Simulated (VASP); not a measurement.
# InBi (F-43m) in VASP: notebook

The runs below take InBi through electric field gradients, with r2SCAN, LDA, PBEsol.

All numbers are computed with VASP 6.6.1; they aren't measurements. Logs are shortened: lines on timing, memory, paths and dates and some standing lists are left out, and cuts for length are marked.

## Step 1: The cell of the first run

The structure is cubic, space group F-43m (No. 216). Conventional cell: a = 6.767 Å, b = 6.767 Å, c = 6.767 Å, α = 90.00°, β = 90.00°, γ = 90.00°. In (site symmetry -43m) has 4 Bi at 2.93 Å within 3.9 Å. Bi (site symmetry -43m) has 4 In at 2.93 Å within 3.9 Å.

## Step 2: Electric field gradients, r2SCAN

File POSCAR:

```
InBi
1.0
    0.0000000000      3.3835383100      3.3835383100
    3.3835383100      0.0000000000      3.3835383100
    3.3835383100      3.3835383100      0.0000000000
In Bi
1 1
Direct
    0.0000000000      0.0000000000      0.0000000000
    0.2500000000      0.2500000000      0.2500000000
```

File INCAR.step1:

```
PREC = Accurate
ENCUT = 440
ISMEAR = -1
SIGMA = 0.05
LREAL = F
LASPH = T
NELM = 120
NBANDS = 21
GGA = PE
ALGO = Normal
EDIFF = 1E-5
LWAVE = T
LCHARG = F
GGA_COMPAT = F
```

File INCAR.step2:

```
PREC = Accurate
ENCUT = 440
EDIFF = 1E-8
ISMEAR = -1
SIGMA = 0.05
LREAL = F
LASPH = T
NELM = 120
ALGO = Normal
ISIF = 2
LWAVE = F
LCHARG = F
METAGGA = R2SCAN
LMIXTAU = T
LEFG = T
NBANDS = 21
ISTART = 1
GGA_COMPAT = F
```

File KPOINTS:

```
regular mesh
0
Gamma
  9 9 9
```

Potentials or basis: VASP PAW PBE potentials, release 64 (In_d, Bi_d).

Launch:

```console
$ cat potpaw_PBE.64/In_d/POTCAR potpaw_PBE.64/Bi_d/POTCAR > POTCAR
$ cp INCAR.step1 INCAR
$ mpirun -np 1 vasp_std > vasp.out
$ cp INCAR.step2 INCAR
$ mpirun -np 1 vasp_std > vasp.out
```

OUTCAR:

```text
PREC = Accurate
   ENCUT = 440
   EDIFF = 1E-8
   ISMEAR = -1
   LREAL = F
   LASPH = T
   NELM = 120
   ISIF = 2
   METAGGA = R2SCAN
   ISTART = 1

 ion  position               nearest neighbor table
   1  0.000  0.000  0.000-   2 2.93   2 2.93   2 2.93   2 2.93
   2  0.250  0.250  0.250-   1 2.93   1 2.93   1 2.93   1 2.93

  LATTYP: Found a face centered cubic cell.
 ALAT       =     6.7670766200

  Lattice vectors:

 A1 = (   0.0000000000,   3.3835383100,   3.3835383100)
 A2 = (   3.3835383100,   0.0000000000,   3.3835383100)
 A3 = (   3.3835383100,   3.3835383100,   0.0000000000)

Analysis of symmetry for initial positions (statically):
=====================================================================
 Subroutine PRICEL returns:
 Original cell was already a primitive cell.

 Routine SETGRP: Setting up the symmetry group for a
 face centered cubic supercell.

 Subroutine GETGRP returns: Found 24 space group operations
 (whereof 24 operations were pure point group operations)
 out of a pool of 48 trial point group operations.

The static configuration has the point symmetry T_d .

Analysis of symmetry for dynamics (positions and initial velocities):
=====================================================================
 Subroutine PRICEL returns:
 Original cell was already a primitive cell.

 Routine SETGRP: Setting up the symmetry group for a
 face centered cubic supercell.

 Subroutine GETGRP returns: Found 24 space group operations
 (whereof 24 operations were pure point group operations)
 out of a pool of 48 trial point group operations.

The dynamic configuration has the point symmetry T_d .

 Subroutine INISYM returns: Found 24 space group operations
 (whereof 24 operations are pure point group operations),
 and found     1 'primitive' translations

----------------------------------------------------------------------------------------

                                     Primitive cell

  volume of cell :      77.4717

  direct lattice vectors                    reciprocal lattice vectors
     0.000000000  3.383538310  3.383538310    -0.147774298  0.147774298  0.147774298
     3.383538310  0.000000000  3.383538310     0.147774298 -0.147774298  0.147774298
     3.383538310  3.383538310  0.000000000     0.147774298  0.147774298 -0.147774298

  length of vectors
     4.785045767  4.785045767  4.785045767     0.255952593  0.255952593  0.255952593

  position of ions in fractional coordinates (direct lattice)
     0.000000000  0.000000000  0.000000000
     0.250000000  0.250000000  0.250000000

  ion indices of the primitive-cell ions
   primitive index   ion index
                 1           1
                 2           2

----------------------------------------------------------------------------------------

 KPOINTS: regular mesh

Automatic generation of k-mesh.
 Grid dimensions read from file:
 generate k-points for:    9    9    9

 Generating k-lattice:

  Cartesian coordinates                     Fractional coordinates (reciprocal lattice)
    -0.016419366  0.016419366  0.016419366     0.111111111  0.000000000  0.000000000
     0.016419366 -0.016419366  0.016419366     0.000000000  0.111111111  0.000000000
     0.016419366  0.016419366 -0.016419366     0.000000000  0.000000000  0.111111111

  Length of vectors
     0.028439177  0.028439177  0.028439177

  Shift w.r.t. Gamma in fractional coordinates (k-lattice)
     0.000000000  0.000000000  0.000000000

 Subroutine IBZKPT returns following result:
 ===========================================

 Found     35 irreducible k-points:

 Following reciprocal coordinates:
            Coordinates               Weight
  0.000000  0.000000  0.000000      1.000000
  0.111111  0.000000  0.000000      8.000000
  0.222222  0.000000  0.000000      8.000000
  0.333333  0.000000  0.000000      8.000000
  0.444444  0.000000  0.000000      8.000000
  0.111111  0.111111  0.000000      6.000000
[... 16 lines left out ...]
 -0.333333  0.333333  0.000000     12.000000
  0.444444  0.444444  0.000000      6.000000
 [... further k-points ...]
   k-points           NKPTS =     35   k-points in BZ     NKDIM =     35   number of bands    NBANDS=     21
   number of dos      NEDOS =    301   number of ions     NIONS =      2
   total plane-waves  NPLWV =  46656
   dimension x,y,z NGX =    36 NGY =   36 NGZ =   36
   dimension x,y,z NGXF=    72 NGYF=   72 NGZF=   72
   ions per type =               1   1
   NGX,Y,Z   is equivalent  to a cutoff of  12.51, 12.51, 12.51 a.u.
   NGXF,Y,Z  is equivalent  to a cutoff of  25.01, 25.01, 25.01 a.u.
 SYSTEM =  unknown system
   PREC   = accura    normal or accurate (medium, high low for compatibility)
   ISTART =      1    job   : 0-new  1-cont  2-samecut
   ICHARG =      0    charge: 1-file 2-atom 10-const
   ISPIN  =      1    spin polarized calculation?
   LNONCOLLINEAR =      F non collinear calculations
   LSORBIT =      F    spin-orbit coupling
   LASPH  =      T    aspherical Exc in radial PAW
   ENCUT  =  440.0 eV  32.34 Ry    5.69 a.u.   8.18  8.18  8.18*2*pi/ulx,y,z
   NELM   =    120;   NELMIN=  2; NELMDL=  0     # of ELM steps
   EDIFF  = 0.1E-07   stopping-criterion for ELM
   LREAL  =      F    real-space projection
   EDIFFG = 0.1E-06   stopping-criterion for IOM
   NSW    =      0    number of steps for IOM
   IBRION =     -1    ionic relax: 0-MD 1-quasi-New 2-CG
   NFREE  =      0    steps in history (QN), initial steepest desc. (CG)
   ISIF   =      2    stress and relaxation
   ISYM   =      2    0-nonsym 1-usesym 2-fastsym
   POTIM  = 0.5000    time-step for ionic-motion
   TEBEG  =    0.0;   TEEND  =   0.0 temperature during run
   PSTRESS=    0.0 pullay stress
   NELECT =      28.0000    total number of electrons
   NUPDOWN=      -1.0000    fix difference up-down
   EMIN   =  10.00;   EMAX   =-10.00  energy-range for DOS
   EFERMI =   0.00;   METHOD = LEGACY
   ISMEAR =    -1;   SIGMA  =   0.05  broadening in eV -4-tet -1-fermi 0-gaus
   EFERMI_NEDOS =   21; number of points for ismear=-14 and -15
   IALGO  =     38    algorithm
   IMIX   =      4    mixing-type and parameters
     AMIX     =   0.40;   BMIX     =  1.00
     AMIX_MAG =   1.60;   BMIX_MAG =  1.00
  volume/ion in A,a.u.               =      38.74       261.40
  Fermi-wavevector in a.u.,A,eV,Ry     =   1.166129  2.203663 18.501960  1.359856
  Thomas-Fermi vector in A             =   2.302646
   LORBIT       =      0    0 simple, 1 ext, 2 COOP (PROOUT), +10 PAW based schemes
   METAGGA = R2SCAN    functional components
   LHFCALC =     F    Hartree Fock is set to
   AEXX    =    0.0000 exact exchange contribution
   IVDW    =     0    specifies the selected vdW correction
   LEPSILON=     F    determine dielectric tensor
   LRPA    =     F    only Hartree local field effects (RPA)
 non-spin polarized calculation
  energy-cutoff  :      440.00
  volume of cell :       77.47
 maximum number of plane-waves:      1640
 NGX is ok and might be reduce to    36
   NGX = 17   NGY = 17   NGZ = 17

 number of electron      27.9999996 magnetization

 Free energy of the ion-electron system (eV)
  ---------------------------------------------------
  ext. energy  EPLUGINS =         0.00000000
  ---------------------------------------------------
  free energy    TOTEN  =       -81.24658381 eV

  energy without entropy =      -81.24513077  energy(sigma->0) =      -81.24585729

 E-fermi :   4.3295     XC(G=0):  -9.1003

 val. band max:        4.1750304971   @ k =   0.1111   0.0000   0.0000
 cond. band min:       4.3339275629   @ k =   0.0000   0.0000   0.0000
 fundamental gap:      0.1588970658
 Fermi energy:         4.3294772932

 k-point     1 :       0.0000    0.0000    0.0000
  band No.  band energies     occupation
      1     -18.6926      2.00000
      2     -18.6926      2.00000
      3     -18.6926      2.00000
      4     -18.6601      2.00000
      5     -18.6601      2.00000
      6     -10.8240      2.00000
[... 13 lines left out ...]
     20      13.0970      0.00000
     21      13.0993      0.00000

 k-point     2 :       0.1111    0.0000    0.0000
  band No.  band energies     occupation
      1     -18.6925      2.00000
      2     -18.6923      2.00000
      3     -18.6923      2.00000
      4     -18.6598      2.00000
      5     -18.6598      2.00000
      6     -10.8322      2.00000
[... 13 lines left out ...]
     20      12.2275      0.00000
     21      12.2275      0.00000

 k-point     3 :       0.2222    0.0000    0.0000
  band No.  band energies     occupation
      1     -18.6925      2.00000
      2     -18.6915      2.00000
      3     -18.6915      2.00000
      4     -18.6593      2.00000
      5     -18.6593      2.00000
      6     -10.8526      2.00000
[... 13 lines left out ...]
     20      11.9003      0.00000
     21      11.9003      0.00000

 k-point     4 :       0.3333    0.0000    0.0000
  band No.  band energies     occupation
      1     -18.6924      2.00000
      2     -18.6906      2.00000
      3     -18.6906      2.00000
      4     -18.6586      2.00000
      5     -18.6586      2.00000
      6     -10.8747      2.00000
[... 13 lines left out ...]
     20      12.3328      0.00000
     21      12.3328      0.00000

 k-point     5 :       0.4444    0.0000    0.0000
  band No.  band energies     occupation
      1     -18.6924      2.00000
      2     -18.6901      2.00000
      3     -18.6901      2.00000
      4     -18.6582      2.00000
      5     -18.6582      2.00000
      6     -10.8887      2.00000
[... 13 lines left out ...]
     20      13.3029      0.00000
     21      13.3029      0.00000
[... 382 lines left out ...]
     20      14.1446      0.00000
     21      14.6622      0.00000

 k-point    22 :      -0.4444    0.3333    0.0000
  band No.  band energies     occupation
      1     -18.6945      2.00000
      2     -18.6884      2.00000
      3     -18.6877      2.00000
      4     -18.6601      2.00000
      5     -18.6554      2.00000
      6     -10.9160      2.00000
[... 13 lines left out ...]
     20      13.5384      0.00000
     21      14.8474      0.00000

 k-point    23 :      -0.3333    0.3333    0.0000
  band No.  band energies     occupation
      1     -18.6928      2.00000
      2     -18.6896      2.00000
      3     -18.6884      2.00000
      4     -18.6591      2.00000
      5     -18.6565      2.00000
      6     -10.9113      2.00000
[... 13 lines left out ...]
     20      12.4238      0.00000
     21      15.2225      0.00000

 k-point    24 :       0.4444    0.4444    0.0000
  band No.  band energies     occupation
      1     -18.6965      2.00000
      2     -18.6869      2.00000
      3     -18.6869      2.00000
      4     -18.6613      2.00000
      5     -18.6543      2.00000
      6     -10.9208      2.00000
[... 13 lines left out ...]
     20      14.3144      0.00000
     21      15.1316      0.00000

 [... further k-points ...]

------------------------ aborting loop because EDIFF is reached ----------------------------------------

  FORCE on cell =-STRESS in cart. coord.  units (eV):
  Direction    XX          YY          ZZ          XY          YZ          ZX
  --------------------------------------------------------------------------------------
  -------------------------------------------------------------------------------------
  Total       -0.0641285     -0.0641285     -0.0641285      0.0000000      0.0000000     -0.0000000
  in kB       -1.3262277     -1.3262277     -1.3262277      0.0000000      0.0000000     -0.0000000
  external PRESSURE =      -1.3262277 kB  Pullay stress =       0.0000000 kB

 VOLUME and BASIS-vectors are now :
 -----------------------------------------------------------------------------
  energy-cutoff  :      440.00
  volume of cell :       77.47
      direct lattice vectors                 reciprocal lattice vectors
     0.000000000  3.383538310  3.383538310    -0.147774298  0.147774298  0.147774298
     3.383538310  0.000000000  3.383538310     0.147774298 -0.147774298  0.147774298
     3.383538310  3.383538310  0.000000000     0.147774298  0.147774298 -0.147774298

 POSITION                                       TOTAL-FORCE (eV/Angst)
 -----------------------------------------------------------------------------------
      0.00000      0.00000      0.00000        -0.000000      0.000000      0.000000
      1.69177      1.69177      1.69177         0.000000     -0.000000     -0.000000
 -----------------------------------------------------------------------------------
    total drift:                                0.000000      0.000000      0.000000

  FREE ENERGIE OF THE ION-ELECTRON SYSTEM (eV)
  ---------------------------------------------------
  free  energy   TOTEN  =       -81.2465838107 eV

  energy  without entropy=      -81.2451307682  energy(sigma->0) =      -81.24585729

 Electric field gradients (V/A^2)
---------------------------------------------------------------------
 ion       V_xx      V_yy      V_zz      V_xy      V_xz      V_yz
---------------------------------------------------------------------
   1      -0.000    -0.000     0.000     0.001     0.001     0.001
   2      -0.000     0.000    -0.000     0.001     0.001     0.001
---------------------------------------------------------------------

 Electric field gradients after diagonalization (V/A^2)
 (convention: |V_zz| > |V_xx| > |V_yy|)
----------------------------------------------------------------------
 ion       V_xx      V_yy      V_zz     asymmetry (V_yy - V_xx)/ V_zz
----------------------------------------------------------------------
   1      -0.001    -0.001     0.001       0.000
   2      -0.001    -0.001     0.002       0.000
----------------------------------------------------------------------

           NMR quadrupolar parameters

 Cq : quadrupolar parameter    Cq=e*Q*V_zz/h
 eta: asymmetry parameters     (V_yy - V_xx)/ V_zz
 Q  : nuclear electric quadrupole moment in mb (millibarn)
----------------------------------------------------------------------
 ion       Cq(MHz)       eta       Q (mb)
----------------------------------------------------------------------
   1       0.000       0.000       1.000
   2       0.000       0.000       1.000
----------------------------------------------------------------------
```

It took 5.5 min on 1 thread of Intel Xeon 8481C, shared host; peak memory 0.24 GiB.

What came out:

| Quantity | Value |
| --- | --- |
| Free energy | -81.2466 eV |
| Pressure | -0.1 GPa |
| Band gap on the k mesh | zero (filled and empty bands touch) |
| Largest electric field gradient by atom | under 0.05 V/Å² on every atom |

Caveat: the PAW data sets were made with another functional, which shifts forces and pressure a little; spin-orbit coupling is left out, which moves the levels of the heavy elements.

[end of part 1 of 2]

The gap in the log of VASP goes by the Fermi energy; the results here count the filled bands.